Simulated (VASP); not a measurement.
# YAlGe (Cmcm) in VASP: single point with r2SCAN

Aim: the single point of YAlGe with r2SCAN.

Everything below comes from runs of VASP 6.6.1. Logs are shortened: lines on timing, memory, paths and dates and some standing lists are left out, and cuts for length are marked.

## (1) The cell of the first run

The structure is orthorhombic, space group Cmcm (No. 63). The conventional cell has a = 4.013 Å, b = 10.465 Å, c = 5.743 Å, α = 90.00°, β = 90.00°, γ = 90.00°. Within 3.6 Å of Al (site symmetry 2/m) lie 4 Ge at 2.70 Å and 2 Al at 2.87 Å and 6 Y at 3.17 to 3.55 Å. Y (site symmetry m2m) has 5 Ge at 2.95 to 3.07 Å and 6 Al at 3.17 to 3.55 Å and 6 Y at 3.72 to 4.01 Å within 4.1 Å. Ge (site symmetry m2m) has 4 Al at 2.70 Å and 5 Y at 2.95 to 3.07 Å and 2 Ge at 3.60 Å within 3.7 Å.

## (2) Single point, r2SCAN

POSCAR

```
YAlGe
1.0
    2.0064297315     -5.2323084312      0.0000000000
    2.0064297315      5.2323084312      0.0000000000
    0.0000000000      0.0000000000      5.7430913386
Al Y Ge
2 2 2
Direct
    0.0000000000      0.0000000000      0.5000000000
    0.0000000000      0.0000000000      0.0000000000
    0.6897510250      0.3102489750      0.2500000000
    0.3102489750      0.6897510250      0.7500000000
    0.3961369748      0.6038630252      0.2500000000
    0.6038630252      0.3961369748      0.7500000000
```

INCAR.step1

```
PREC = Accurate
ENCUT = 520
ISMEAR = 0
SIGMA = 0.1
LREAL = False
LASPH = True
NELM = 80
NBANDS = 37
GGA = PE
ALGO = Normal
EDIFF = 1E-4
LWAVE = True
LCHARG = False
```

INCAR.step2

```
PREC = Accurate
ENCUT = 520
EDIFF = 1E-7
ISMEAR = 0
SIGMA = 0.1
LREAL = False
LASPH = True
NELM = 80
ALGO = Normal
ISIF = 2
LWAVE = False
LCHARG = True
METAGGA = R2SCAN
LMIXTAU = True
LELF = True
LVHAR = True
NBANDS = 37
ISTART = 1
```

KPOINTS

```
regular mesh
0
Gamma
  6 6 4
```

Potentials or basis: VASP PAW PBE potentials, release 64 (Al, Y_sv, Ge_d).

Started as:

```bash
$ cat potpaw_PBE.64/Al/POTCAR potpaw_PBE.64/Y_sv/POTCAR potpaw_PBE.64/Ge_d/POTCAR > POTCAR
$ cp INCAR.step1 INCAR
$ mpirun -np 1 vasp_std > vasp.out
$ cp INCAR.step2 INCAR
$ mpirun -np 1 vasp_std > vasp.out
```

OUTCAR:

```text
PREC = Accurate
   ENCUT = 520
   EDIFF = 1E-7
   ISMEAR = 0
   LREAL = False
   LASPH = True
   NELM = 80
   ISIF = 2
   METAGGA = R2SCAN
   ISTART = 1

 ion  position               nearest neighbor table
   1  0.000  0.000  0.500-   6 2.70   5 2.70   6 2.70   5 2.70   2 2.87   2 2.87   3 3.17   4 3.17
                             4 3.17   3 3.17   4 3.55   3 3.55
   2  0.000  0.000  0.000-   6 2.70   5 2.70   6 2.70   5 2.70   1 2.87   1 2.87   3 3.17   4 3.17
                             4 3.17   3 3.17   4 3.55   3 3.55
   3  0.690  0.310  0.250-   5 2.95   5 2.95   6 3.01   6 3.01   5 3.07   1 3.17   2 3.17   1 3.17
                             2 3.17   1 3.55   2 3.55   4 3.72   4 3.72   4 3.72   4 3.72
   4  0.310  0.690  0.750-   6 2.95   6 2.95   5 3.01   5 3.01   6 3.07   2 3.17   1 3.17   2 3.17
                             1 3.17   1 3.55   2 3.55   3 3.72   3 3.72   3 3.72   3 3.72
   5  0.396  0.604  0.250-   1 2.70   2 2.70   1 2.70   2 2.70   3 2.95   3 2.95   4 3.01   4 3.01
                             3 3.07
   6  0.604  0.396  0.750-   1 2.70   2 2.70   1 2.70   2 2.70   4 2.95   4 2.95   3 3.01   3 3.01
                             4 3.07

  LATTYP: Found a base centered orthorhombic cell.
 ALAT       =     4.0128594630
 B/A-ratio  =     2.6077705833
 C/A-ratio  =     1.4311718094

  Lattice vectors:

 A1 = (   2.0064297315,  -5.2323084312,   0.0000000000)
 A2 = (   2.0064297315,   5.2323084312,   0.0000000000)
 A3 = (   0.0000000000,   0.0000000000,   5.7430913386)

Analysis of symmetry for initial positions (statically):
=====================================================================
 Subroutine PRICEL returns:
 Original cell was already a primitive cell.

 Routine SETGRP: Setting up the symmetry group for a
 base centered orthorhombic supercell.

 Subroutine GETGRP returns: Found  8 space group operations
 (whereof  4 operations were pure point group operations)
 out of a pool of  8 trial point group operations.

The static configuration has the point symmetry C_2h.
 The point group associated with its full space group is D_2h.

Analysis of symmetry for dynamics (positions and initial velocities):
=====================================================================
 Subroutine PRICEL returns:
 Original cell was already a primitive cell.

 Routine SETGRP: Setting up the symmetry group for a
 base centered orthorhombic supercell.

 Subroutine GETGRP returns: Found  8 space group operations
 (whereof  4 operations were pure point group operations)
 out of a pool of  8 trial point group operations.

The dynamic configuration has the point symmetry C_2h.
 The point group associated with its full space group is D_2h.

 Subroutine INISYM returns: Found  8 space group operations
 (whereof  4 operations are pure point group operations),
 and found     1 'primitive' translations

----------------------------------------------------------------------------------------

                                     Primitive cell

  volume of cell :     120.5849

  direct lattice vectors                    reciprocal lattice vectors
     2.006429731 -5.232308431  0.000000000     0.249198859 -0.095560116  0.000000000
     2.006429731  5.232308431  0.000000000     0.249198859  0.095560116  0.000000000
     0.000000000  0.000000000  5.743091339     0.000000000  0.000000000  0.174122252

  length of vectors
     5.603821177  5.603821177  5.743091339     0.266892876  0.266892876  0.174122252

  position of ions in fractional coordinates (direct lattice)
     0.000000000  0.000000000  0.500000000
     0.000000000  0.000000000  0.000000000
     0.689751025  0.310248975  0.250000000
     0.310248975  0.689751025  0.750000000
     0.396136975  0.603863025  0.250000000
     0.603863025  0.396136975  0.750000000

  ion indices of the primitive-cell ions
   primitive index   ion index
                 1           1
                 2           2
                 3           3
                 4           4
                 5           5
                 6           6

----------------------------------------------------------------------------------------

 KPOINTS: regular mesh

Automatic generation of k-mesh.
 Grid dimensions read from file:
 generate k-points for:    6    6    4

 Generating k-lattice:

  Cartesian coordinates                     Fractional coordinates (reciprocal lattice)
     0.041533143 -0.015926686  0.000000000     0.166666667  0.000000000  0.000000000
     0.041533143  0.015926686  0.000000000     0.000000000  0.166666667  0.000000000
     0.000000000  0.000000000  0.043530563     0.000000000  0.000000000  0.250000000

  Length of vectors
     0.044482146  0.044482146  0.043530563

  Shift w.r.t. Gamma in fractional coordinates (k-lattice)
     0.000000000  0.000000000  0.000000000

 Subroutine IBZKPT returns following result:
 ===========================================

 Found     39 irreducible k-points:

 Following reciprocal coordinates:
            Coordinates               Weight
  0.000000  0.000000  0.000000      1.000000
  0.166667  0.000000  0.000000      4.000000
  0.333333  0.000000  0.000000      4.000000
  0.500000  0.000000  0.000000      2.000000
  0.166667  0.166667  0.000000      2.000000
  0.333333  0.166667  0.000000      4.000000
[... 16 lines left out ...]
  0.333333  0.333333  0.250000      4.000000
  0.500000  0.333333  0.250000      8.000000
 [... further k-points ...]
   k-points           NKPTS =     39   k-points in BZ     NKDIM =     39   number of bands    NBANDS=     37
   number of dos      NEDOS =    301   number of ions     NIONS =      6
   total plane-waves  NPLWV =  84672
   dimension x,y,z NGX =    42 NGY =   42 NGZ =   48
   dimension x,y,z NGXF=    84 NGYF=   84 NGZF=   96
   ions per type =               2   2   2
   NGX,Y,Z   is equivalent  to a cutoff of  12.46, 12.46, 13.89 a.u.
   NGXF,Y,Z  is equivalent  to a cutoff of  24.92, 24.92, 27.79 a.u.
 SYSTEM =  unknown system
   PREC   = accura    normal or accurate (medium, high low for compatibility)
   ISTART =      1    job   : 0-new  1-cont  2-samecut
   ICHARG =      0    charge: 1-file 2-atom 10-const
   ISPIN  =      1    spin polarized calculation?
   LNONCOLLINEAR =      F non collinear calculations
   LSORBIT =      F    spin-orbit coupling
   LASPH  =      T    aspherical Exc in radial PAW
   ENCUT  =  520.0 eV  38.22 Ry    6.18 a.u.  10.42 10.42 10.68*2*pi/ulx,y,z
   NELM   =     80;   NELMIN=  2; NELMDL=  0     # of ELM steps
   EDIFF  = 0.1E-06   stopping-criterion for ELM
   LREAL  =      F    real-space projection
   EDIFFG = 0.1E-05   stopping-criterion for IOM
   NSW    =      0    number of steps for IOM
   IBRION =     -1    ionic relax: 0-MD 1-quasi-New 2-CG
   NFREE  =      0    steps in history (QN), initial steepest desc. (CG)
   ISIF   =      2    stress and relaxation
   ISYM   =      2    0-nonsym 1-usesym 2-fastsym
   POTIM  = 0.5000    time-step for ionic-motion
   TEBEG  =    0.0;   TEEND  =   0.0 temperature during run
   PSTRESS=    0.0 pullay stress
   NELECT =      56.0000    total number of electrons
   NUPDOWN=      -1.0000    fix difference up-down
   EMIN   =  10.00;   EMAX   =-10.00  energy-range for DOS
   EFERMI =   0.00;   METHOD = LEGACY
   ISMEAR =     0;   SIGMA  =   0.10  broadening in eV -4-tet -1-fermi 0-gaus
   EFERMI_NEDOS =   21; number of points for ismear=-14 and -15
   IALGO  =     38    algorithm
   IMIX   =      4    mixing-type and parameters
     AMIX     =   0.40;   BMIX     =  1.00
     AMIX_MAG =   1.60;   BMIX_MAG =  1.00
  volume/ion in A,a.u.               =      20.10       135.62
  Fermi-wavevector in a.u.,A,eV,Ry     =   1.267768  2.395734 21.867774  1.607236
  Thomas-Fermi vector in A             =   2.400899
   LORBIT       =      0    0 simple, 1 ext, 2 COOP (PROOUT), +10 PAW based schemes
   METAGGA = R2SCAN    functional components
   LHFCALC =     F    Hartree Fock is set to
   AEXX    =    0.0000 exact exchange contribution
   IVDW    =     0    specifies the selected vdW correction
   LEPSILON=     F    determine dielectric tensor
   LRPA    =     F    only Hartree local field effects (RPA)
 non-spin polarized calculation
 Gauss-broadening in eV      SIGMA  =   0.10
  energy-cutoff  :      520.00
  volume of cell :      120.58
 maximum number of plane-waves:      3276
 NGX is ok and might be reduce to    42
   NGX = 21   NGY = 21   NGZ = 21

 number of electron      56.0000003 magnetization

 Free energy of the ion-electron system (eV)
  ---------------------------------------------------
  ext. energy  EPLUGINS =         0.00000000
  ---------------------------------------------------
  free energy    TOTEN  =       -86.18385170 eV

  energy without entropy =      -86.17315888  energy(sigma->0) =      -86.17850529

 E-fermi :   6.1403     XC(G=0): -11.4398

 val. band max:        6.1244440784   @ k =   0.1667   0.0000   0.0000
 cond. band min:       6.1991393506   @ k =   0.3333   0.0000   0.0000
 fundamental gap:      0.0746952722
 Fermi energy:         6.1402963404

 k-point     1 :       0.0000    0.0000    0.0000
  band No.  band energies     occupation
      1     -37.8268      2.00000
      2     -37.7961      2.00000
      3     -18.6819      2.00000
      4     -18.6707      2.00000
      5     -18.6686      2.00000
      6     -18.6681      2.00000
[... 29 lines left out ...]
     36      10.4549      0.00000
     37      10.4978      0.00000

 k-point     2 :       0.1667    0.0000    0.0000
  band No.  band energies     occupation
      1     -37.8232      2.00000
      2     -37.7966      2.00000
      3     -18.6798      2.00000
      4     -18.6730      2.00000
      5     -18.6682      2.00000
      6     -18.6650      2.00000
[... 29 lines left out ...]
     36      10.4359      0.00000
     37      10.9179      0.00000
[... 838 lines left out ...]
     36      10.6269      0.00000
     37      11.0874      0.00000

 k-point    24 :       0.5000    0.3333    0.2500
  band No.  band energies     occupation
      1     -37.8189      2.00000
      2     -37.8007      2.00000
      3     -18.6755      2.00000
      4     -18.6721      2.00000
      5     -18.6689      2.00000
      6     -18.6649      2.00000
[... 29 lines left out ...]
     36      10.3634      0.00000
     37      10.7171      0.00000

 [... further k-points ...]

------------------------ aborting loop because EDIFF is reached ----------------------------------------

  FORCE on cell =-STRESS in cart. coord.  units (eV):
  Direction    XX          YY          ZZ          XY          YZ          ZX
  --------------------------------------------------------------------------------------
  -------------------------------------------------------------------------------------
  Total        0.8023214      0.1685083      0.3093740      0.0000000      0.0000000      0.0000000
  in kB       10.6602143      2.2389220      4.1105634      0.0000000      0.0000000      0.0000000
  external PRESSURE =       5.6698999 kB  Pullay stress =       0.0000000 kB

 VOLUME and BASIS-vectors are now :
 -----------------------------------------------------------------------------
  energy-cutoff  :      520.00
  volume of cell :      120.58
      direct lattice vectors                 reciprocal lattice vectors
     2.006429731 -5.232308431  0.000000000     0.249198859 -0.095560116  0.000000000
     2.006429731  5.232308431  0.000000000     0.249198859  0.095560116  0.000000000
     0.000000000  0.000000000  5.743091339     0.000000000  0.000000000  0.174122252

 POSITION                                       TOTAL-FORCE (eV/Angst)
 -----------------------------------------------------------------------------------
      0.00000      0.00000      2.87155         0.000000      0.000000      0.000000
      0.00000      0.00000      0.00000         0.000000     -0.000000      0.000000
      2.00643     -1.98567      1.43577         0.000000     -0.095181     -0.000000
      2.00643      1.98567      4.30732         0.000000      0.095181      0.000000
      2.00643      1.08689      1.43577         0.000000      0.124031      0.000000
      2.00643     -1.08689      4.30732         0.000000     -0.124031      0.000000
 -----------------------------------------------------------------------------------
    total drift:                                0.000000     -0.000000      0.000000

  FREE ENERGIE OF THE ION-ELECTRON SYSTEM (eV)
  ---------------------------------------------------
  free  energy   TOTEN  =       -86.1838516996 eV

  energy  without entropy=      -86.1731588814  energy(sigma->0) =      -86.17850529
```

Run time: 11 min. Hardware: 1 thread of Intel Xeon 6975P-C (Granite Rapids), shared host; peak memory 0.42 GiB.

What came out:

- Free energy: -86.1839 eV
- Pressure: 0.6 GPa
- Largest force: 0.124 eV/Å
- Band gap on the k mesh: zero (bands 28 and 29 overlap by 1.44 eV)

Forces on the atoms (eV/Å):
```
Al   0.000  0.000  0.000
Al   0.000  0.000  0.000
Y    0.000 -0.095  0.000
Y    0.000  0.095  0.000
Ge   0.000  0.124  0.000
Ge   0.000 -0.124  0.000
```

Levels at points of the mesh, in eV from the Fermi level:
| k point | band 24 | band 25 | band 26 | band 27 | band 28 | band 29 | band 30 | band 31 | band 32 | band 33 |
| --- | --- | --- | --- | --- | --- | --- | --- | --- | --- | --- |
| (0.00, 0.00, 0.00) | -2.72 | -1.93 | -1.91 | -1.71 | -0.77 | 0.90 | 1.45 | 2.43 | 2.44 | 3.14 |
| (0.50, 0.00, 0.00) | -3.00 | -2.97 | -2.21 | -1.87 | -1.02 | -0.27 | 0.85 | 2.51 | 3.67 | 4.01 |
| (0.50, 0.50, 0.00) | -2.18 | -1.96 | -1.13 | -0.34 | 0.75 | 1.34 | 1.78 | 2.15 | 2.36 | 2.57 |
| (0.00, 0.00, 0.50) | -2.66 | -2.19 | -2.19 | -1.05 | -1.05 | 1.20 | 1.20 | 1.77 | 1.77 | 2.77 |
| (0.50, 0.00, 0.50) | -3.60 | -2.22 | -2.22 | -1.16 | -1.16 | 1.13 | 1.13 | 2.37 | 2.37 | 4.10 |
| (0.50, 0.50, 0.50) | -1.93 | -1.61 | -1.61 | -0.32 | -0.32 | 1.38 | 1.38 | 1.41 | 1.41 | 2.27 |

Caveat: the PAW data sets were made with another functional, which shifts forces and pressure a little.
